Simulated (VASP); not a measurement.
# KNaCl2 (P1) in VASP: further runs

Runs on KNaCl2. Level: PBEsol. Tasks: single point.

Program: VASP 6.6.1. These are calculated values, not measurements. Logs are shortened: lines on timing, memory, paths and dates and some standing lists are left out, and cuts for length are marked.

## Step 1: The cell of the first run

The typed cell holds 4 atoms: a = 7.366 Å, b = 7.388 Å, c = 7.306 Å, α = 32.69°, β = 32.64°, γ = 32.75°.

## Step 2: Single point, PBEsol

INCAR

```
SYSTEM = KNaCl2
ALGO = Normal
EDIFF = 1E-7
ENCUT = 520
GGA = PS
ISIF = 2
ISMEAR = 0
LASPH = .TRUE.
LCHARG = .FALSE.
LREAL = .FALSE.
LWAVE = .FALSE.
NBANDS = 23
NELM = 60
PREC = Accurate
SIGMA = 0.01
```

KPOINTS

```
k-points
0
G
  3 3 3
  0 0 0
```

POSCAR

```
KNaCl2
1.0
    2.0604000000      1.2526400000      6.9602400000
   -2.0996200000      1.2598400000      6.9707600000
   -0.0133700000     -2.3109900000      6.9305800000
K Na Cl
1 1 2
Direct
    0.4979000000      0.5045900000      0.4989900000
    0.0131000000      0.9912100000      0.9937100000
    0.7512200000      0.7395900000      0.7386300000
    0.2605600000      0.2556400000      0.2630000000
```

Potentials or basis: VASP PAW PBE potentials, release 64 (K_sv, Na_pv, Cl).

Command:

```console
> cat potpaw_PBE.64/K_sv/POTCAR potpaw_PBE.64/Na_pv/POTCAR potpaw_PBE.64/Cl/POTCAR > POTCAR
> mpirun -np 1 vasp_std > vasp.out
```

OUTCAR:

```text
SYSTEM = KNaCl2
   EDIFF = 1E-7
   ENCUT = 520
   GGA = PS
   ISIF = 2
   ISMEAR = 0
   LASPH = .TRUE.
   LREAL = .FALSE.
   NELM = 60
   PREC = Accurate

 ion  position               nearest neighbor table
   1  0.498  0.505  0.499-   3 3.02   3 3.03   4 3.05   4 3.08   4 3.09   3 3.10
   2  0.013  0.991  0.994-
   3  0.751  0.740  0.739-   1 3.02   1 3.03   1 3.10
   4  0.261  0.256  0.263-   1 3.05   1 3.08   1 3.09

  LATTYP: Found a triclinic cell.
 ALAT       =     4.1232099759
 B/A-ratio  =     1.0089322534
 C/A-ratio  =     1.7718566390
 COS(alpha) =     0.0036815436
 COS(beta)  =     0.2674917895
 COS(gamma) =     0.5014339575

  Lattice vectors:

 A1 = (   2.0737700000,   3.5636300000,   0.0296600000)
 A2 = (   4.1600200000,  -0.0072000000,  -0.0105200000)
 A3 = (   0.0133700000,   2.3109900000,  -6.9305800000)

Analysis of symmetry for initial positions (statically):
=====================================================================
 Subroutine PRICEL returns:
 Original cell was already a primitive cell.

 Routine SETGRP: Setting up the symmetry group for a
 triclinic supercell.

 Subroutine GETGRP returns: Found  1 space group operations
 (whereof  1 operations were pure point group operations)
 out of a pool of  2 trial point group operations.

The static configuration has the point symmetry C_1 .

Analysis of symmetry for dynamics (positions and initial velocities):
=====================================================================
 Subroutine PRICEL returns:
 Original cell was already a primitive cell.

 Routine SETGRP: Setting up the symmetry group for a
 triclinic supercell.

 Subroutine GETGRP returns: Found  1 space group operations
 (whereof  1 operations were pure point group operations)
 out of a pool of  2 trial point group operations.

The dynamic configuration has the point symmetry C_1 .

 Subroutine INISYM returns: Found  1 space group operations
 (whereof  1 operations are pure point group operations),
 and found     1 'primitive' translations

----------------------------------------------------------------------------------------
[... 78 lines left out ...]
   ISTART =      0    job   : 0-new  1-cont  2-samecut
   ICHARG =      2    charge: 1-file 2-atom 10-const
   ISPIN  =      1    spin polarized calculation?
   LNONCOLLINEAR =      F non collinear calculations
   LSORBIT =      F    spin-orbit coupling
   LASPH  =      T    aspherical Exc in radial PAW
   ENCUT  =  520.0 eV  38.22 Ry    6.18 a.u.  13.70 13.74 13.58*2*pi/ulx,y,z
   NELM   =     60;   NELMIN=  2; NELMDL= -5     # of ELM steps
   EDIFF  = 0.1E-06   stopping-criterion for ELM
   LREAL  =      F    real-space projection
   EDIFFG = 0.1E-05   stopping-criterion for IOM
   NSW    =      0    number of steps for IOM
   IBRION =     -1    ionic relax: 0-MD 1-quasi-New 2-CG
   NFREE  =      0    steps in history (QN), initial steepest desc. (CG)
   ISIF   =      2    stress and relaxation
   ISYM   =      2    0-nonsym 1-usesym 2-fastsym
   POTIM  = 0.5000    time-step for ionic-motion
   TEBEG  =    0.0;   TEEND  =   0.0 temperature during run
   PSTRESS=    0.0 pullay stress
   NELECT =      30.0000    total number of electrons
   NUPDOWN=      -1.0000    fix difference up-down
   EMIN   =  10.00;   EMAX   =-10.00  energy-range for DOS
   EFERMI =   0.00;   METHOD = LEGACY
   ISMEAR =     0;   SIGMA  =   0.01  broadening in eV -4-tet -1-fermi 0-gaus
   EFERMI_NEDOS =   21; number of points for ismear=-14 and -15
   IALGO  =     38    algorithm
   IMIX   =      4    mixing-type and parameters
     AMIX     =   0.40;   BMIX     =  1.00
     AMIX_MAG =   1.60;   BMIX_MAG =  1.00
  volume/ion in A,a.u.               =      25.80       174.08
  Fermi-wavevector in a.u.,A,eV,Ry     =   1.084541  2.049486 16.003581  1.176230
  Thomas-Fermi vector in A             =   2.220634
   LORBIT       =      0    0 simple, 1 ext, 2 COOP (PROOUT), +10 PAW based schemes
   GGA     = PS    functional components
   LHFCALC =     F    Hartree Fock is set to
   AEXX    =    0.0000 exact exchange contribution
   IVDW    =     0    specifies the selected vdW correction
   LEPSILON=     F    determine dielectric tensor
   LRPA    =     F    only Hartree local field effects (RPA)
 non-spin polarized calculation
 Gauss-broadening in eV      SIGMA  =   0.01
  energy-cutoff  :      520.00
  volume of cell :      103.18
 maximum number of plane-waves:      2805
   NGX = 27   NGY = 27   NGZ = 27

 number of electron      29.9999998 magnetization

 Free energy of the ion-electron system (eV)
  ---------------------------------------------------
  ext. energy  EPLUGINS =         0.00000000
  ---------------------------------------------------
  free energy    TOTEN  =       -13.93761779 eV

  energy without entropy =      -13.93761779  energy(sigma->0) =      -13.93761779

 E-fermi :  -1.1046     XC(G=0):  -8.1555

 val. band max:       -1.2046094551   @ k =   0.0000   0.0000   0.0000
 cond. band min:       3.7901837684   @ k =   0.0000   0.0000   0.0000
 fundamental gap:      4.9947932235
 Fermi energy:        -1.1045904446

 k-point     1 :       0.0000    0.0000    0.0000
  band No.  band energies     occupation
      1     -28.2535      2.00000
      2     -21.8925      2.00000
      3     -21.8704      2.00000
      4     -21.8666      2.00000
      5     -13.6497      2.00000
      6     -13.5911      2.00000
[... 353 lines left out ...]
     22       9.4818      0.00000
     23       9.5795      0.00000

------------------------ aborting loop because EDIFF is reached ----------------------------------------

  FORCE on cell =-STRESS in cart. coord.  units (eV):
  Direction    XX          YY          ZZ          XY          YZ          ZX
  --------------------------------------------------------------------------------------
  -------------------------------------------------------------------------------------
  Total        0.1238171      0.4089104      0.0099206      0.0537088     -0.2426735      0.0720165
  in kB        1.9225772      6.3493800      0.1540423      0.8339659     -3.7681267      1.1182409
  external PRESSURE =       2.8086665 kB  Pullay stress =       0.0000000 kB

 VOLUME and BASIS-vectors are now :
 -----------------------------------------------------------------------------
  energy-cutoff  :      520.00
  volume of cell :      103.18
      direct lattice vectors                 reciprocal lattice vectors
     2.060400000  1.252640000  6.960240000     0.240745313  0.140123969  0.047188526
    -2.099620000  1.259840000  6.970760000    -0.240026086  0.139294763  0.045984558
    -0.013370000 -2.310990000  6.930580000    -0.000357966 -0.280825965  0.050646442

 POSITION                                       TOTAL-FORCE (eV/Angst)
 -----------------------------------------------------------------------------------
     -0.04025      0.10623     10.44117         0.052552     -0.005698      0.013099
     -2.06746     -1.03128     13.88765        -0.029264     -0.035244      0.080255
     -0.01492      0.16581     15.50331        -0.030711      0.012847     -0.085355
     -0.00341      0.04066      5.41831         0.007423      0.028095     -0.007999
 -----------------------------------------------------------------------------------
    total drift:                               -0.000033     -0.000073     -0.000710

  FREE ENERGIE OF THE ION-ELECTRON SYSTEM (eV)
  ---------------------------------------------------
  free  energy   TOTEN  =       -13.9376177876 eV

  energy  without entropy=      -13.9376177876  energy(sigma->0) =      -13.93761779
```

stdout:

```text
POSCAR found type information on POSCAR K NaCl
 POSCAR found :  3 types and       4 ions
 scaLAPACK will be used
 -----------------------------------------------------------------------------
|                                                                             |
|                                                                             |
|     You enforced a specific xc type in the INCAR file but a different       |
|     I HOPE YOU KNOW WHAT YOU ARE DOING!                                     |
|                                                                             |
 -----------------------------------------------------------------------------

 LDA part: xc-table for (Slater+PW92), standard interpolation
 POSCAR, INCAR and KPOINTS ok, starting setup
 FFT: planning ... GRIDC
 FFT: planning ... GRID_SOFT
 FFT: planning ... GRID
 WAVECAR not read
 entering main loop
```

Run time: 2.8 min. Hardware: 1 thread of Intel Xeon 8259CL, shared host; peak memory 0.39 GiB.

Results:

```
Free energy            : -13.9376 eV
Pressure               : 0.3 GPa
Largest force          : 0.092 eV/Å
Band gap on the k mesh : 4.99 eV
```

Forces in eV/Å, atoms in the order of the input:
```
K    0.053 -0.006  0.013
Na  -0.029 -0.035  0.080
Cl  -0.031  0.013 -0.085
Cl   0.007  0.028 -0.008
```

Stress tensor (GPa, compression positive):
```
 0.19  0.08  0.11
 0.08  0.63 -0.38
 0.11 -0.38  0.02
```

Levels at points of the mesh, in eV from the valence-band top:
```tsv
k point	band 12	band 13	band 14	band 15	band 16	band 17	band 18	band 19
(0.00, 0.00, 0.00)	-0.32	-0.04	-0.02	0.00	4.99	7.26	8.00	8.93
```

Caveat: the k points lie up to 0.60 Å⁻¹ apart; the PAW data sets were made with another functional, which shifts forces and pressure a little.

## Step 3: Single point, PBEsol

INCAR

```
ALGO = Normal
EDIFF = 1E-6
ENCUT = 520
GGA = PS
ISIF = 2
ISMEAR = 0
LASPH = True
LCHARG = False
LREAL = False
LWAVE = False
NBANDS = 23
NELM = 100
PREC = Accurate
SIGMA = 0.01
```

KPOINTS

```
k-points
0
Gamma
  3 3 3
```

POSCAR is that of step 2.

Potentials or basis: VASP PAW PBE potentials, release 64 (K_sv, Na_pv, Cl).

Command:

```console
> cat potpaw_PBE.64/K_sv/POTCAR potpaw_PBE.64/Na_pv/POTCAR potpaw_PBE.64/Cl/POTCAR > POTCAR
> mpirun -np 1 vasp_std > vasp.out
```

OUTCAR:

```text
EDIFF = 1E-6
   ENCUT = 520
   GGA = PS
   ISIF = 2
   ISMEAR = 0
   LASPH = True
   LREAL = False
   NELM = 100
   PREC = Accurate

 ion  position               nearest neighbor table
   1  0.498  0.505  0.499-   3 3.02   3 3.03   4 3.05   4 3.08   4 3.09   3 3.10
   2  0.013  0.991  0.994-
   3  0.751  0.740  0.739-   1 3.02   1 3.03   1 3.10
   4  0.261  0.256  0.263-   1 3.05   1 3.08   1 3.09

  LATTYP: Found a triclinic cell.
 ALAT       =     4.1232099759
 B/A-ratio  =     1.0089322534
 C/A-ratio  =     1.7718566390
 COS(alpha) =     0.0036815436
 COS(beta)  =     0.2674917895
 COS(gamma) =     0.5014339575

  Lattice vectors:

 A1 = (   2.0737700000,   3.5636300000,   0.0296600000)
 A2 = (   4.1600200000,  -0.0072000000,  -0.0105200000)
 A3 = (   0.0133700000,   2.3109900000,  -6.9305800000)

Analysis of symmetry for initial positions (statically):
[... 159 lines left out ...]
  ---------------------------------------------------
  ext. energy  EPLUGINS =         0.00000000
  ---------------------------------------------------
  free energy    TOTEN  =       -13.93761749 eV

  energy without entropy =      -13.93761749  energy(sigma->0) =      -13.93761749

 E-fermi :  -1.1045     XC(G=0):  -8.1557

 val. band max:       -1.2047525866   @ k =   0.0000   0.0000   0.0000
 cond. band min:       3.7896769419   @ k =   0.0000   0.0000   0.0000
 fundamental gap:      4.9944295284
 Fermi energy:        -1.1045473908

 k-point     1 :       0.0000    0.0000    0.0000
  band No.  band energies     occupation
      1     -28.2533      2.00000
      2     -21.8930      2.00000
      3     -21.8709      2.00000
      4     -21.8671      2.00000
      5     -13.6497      2.00000
      6     -13.5913      2.00000
[... 353 lines left out ...]
     22       9.4819      0.00000
     23       9.5793      0.00000

------------------------ aborting loop because EDIFF is reached ----------------------------------------

  FORCE on cell =-STRESS in cart. coord.  units (eV):
  Direction    XX          YY          ZZ          XY          YZ          ZX
  --------------------------------------------------------------------------------------
  -------------------------------------------------------------------------------------
  Total        0.1260437      0.4110252      0.0115809      0.0536962     -0.2426175      0.0719992
  in kB        1.9571514      6.3822192      0.1798225      0.8337709     -3.7672579      1.1179712
  external PRESSURE =       2.8397310 kB  Pullay stress =       0.0000000 kB

 VOLUME and BASIS-vectors are now :
 -----------------------------------------------------------------------------
  energy-cutoff  :      520.00
  volume of cell :      103.18
      direct lattice vectors                 reciprocal lattice vectors
     2.060400000  1.252640000  6.960240000     0.240745313  0.140123969  0.047188526
    -2.099620000  1.259840000  6.970760000    -0.240026086  0.139294763  0.045984558
    -0.013370000 -2.310990000  6.930580000    -0.000357966 -0.280825965  0.050646442

 POSITION                                       TOTAL-FORCE (eV/Angst)
 -----------------------------------------------------------------------------------
     -0.04025      0.10623     10.44117         0.052567     -0.005699      0.013062
     -2.06746     -1.03128     13.88765        -0.029273     -0.035251      0.080293
     -0.01492      0.16581     15.50331        -0.030725      0.012852     -0.085530
     -0.00341      0.04066      5.41831         0.007432      0.028098     -0.007825
 -----------------------------------------------------------------------------------
    total drift:                               -0.000017     -0.000082     -0.000849

  FREE ENERGIE OF THE ION-ELECTRON SYSTEM (eV)
  ---------------------------------------------------
  free  energy   TOTEN  =       -13.9376174927 eV

  energy  without entropy=      -13.9376174927  energy(sigma->0) =      -13.93761749
```

OSZICAR:

```text
N       E                     dE             d eps       ncg     rms          rms(c)
DAV:   1     0.251291351859E+03    0.25129E+03   -0.13720E+04   644   0.126E+03
DAV:   2     0.108225427812E+02   -0.24047E+03   -0.22449E+03   682   0.331E+02
DAV:   3    -0.133531061679E+02   -0.24176E+02   -0.23980E+02   955   0.102E+02
DAV:   4    -0.143236186620E+02   -0.97051E+00   -0.96738E+00   982   0.173E+01
DAV:   5    -0.143480105109E+02   -0.24392E-01   -0.24389E-01   947   0.219E+00    0.428E+00
DAV:   6    -0.139479598929E+02    0.40005E+00   -0.73360E-01   798   0.437E+00    0.336E+00
DAV:   7    -0.139242317161E+02    0.23728E-01   -0.20537E-01   952   0.225E+00    0.195E+00
DAV:   8    -0.139368685486E+02   -0.12637E-01   -0.28163E-02   827   0.114E+00    0.313E-01
DAV:   9    -0.139368109421E+02    0.57607E-04   -0.23407E-03  1002   0.288E-01    0.113E-01
DAV:  10    -0.139375729067E+02   -0.76196E-03   -0.91457E-04   791   0.161E-01    0.584E-02
DAV:  11    -0.139376133308E+02   -0.40424E-04   -0.78790E-05   970   0.525E-02    0.120E-02
DAV:  12    -0.139376166607E+02   -0.33299E-05   -0.81061E-06   852   0.146E-02    0.700E-03
DAV:  13    -0.139376174927E+02   -0.83202E-06   -0.11376E-06   746   0.507E-03
   1 F= -.13937617E+02 E0= -.13937617E+02  d E =-.515465E-47
```

Run time: 2.3 min. Hardware: 1 thread of Intel Xeon 8259CL, shared host; peak memory 0.42 GiB.

What came out:

* Free energy: -13.9376 eV
* Pressure: 0.3 GPa
* Largest force: 0.092 eV/Å
* Band gap on the k mesh: 4.99 eV

Forces in eV/Å, atoms in the order of the input:
```
K    0.053 -0.006  0.013
Na  -0.029 -0.035  0.080
Cl  -0.031  0.013 -0.086
Cl   0.007  0.028 -0.008
```

Stress tensor (GPa, compression positive):
```
 0.20  0.08  0.11
 0.08  0.64 -0.38
 0.11 -0.38  0.02
```

Levels at points of the mesh, in eV from the valence-band top:
```tsv
k point	band 11	band 12	band 13	band 14	band 15	band 16	band 17	band 18	band 19	band 20
(0.00, 0.00, 0.00)	-0.33	-0.32	-0.04	-0.01	0.00	4.99	7.26	8.00	8.93	9.01
```

Caveat: the k points lie up to 0.60 Å⁻¹ apart; the PAW data sets were made with another functional, which shifts forces and pressure a little.
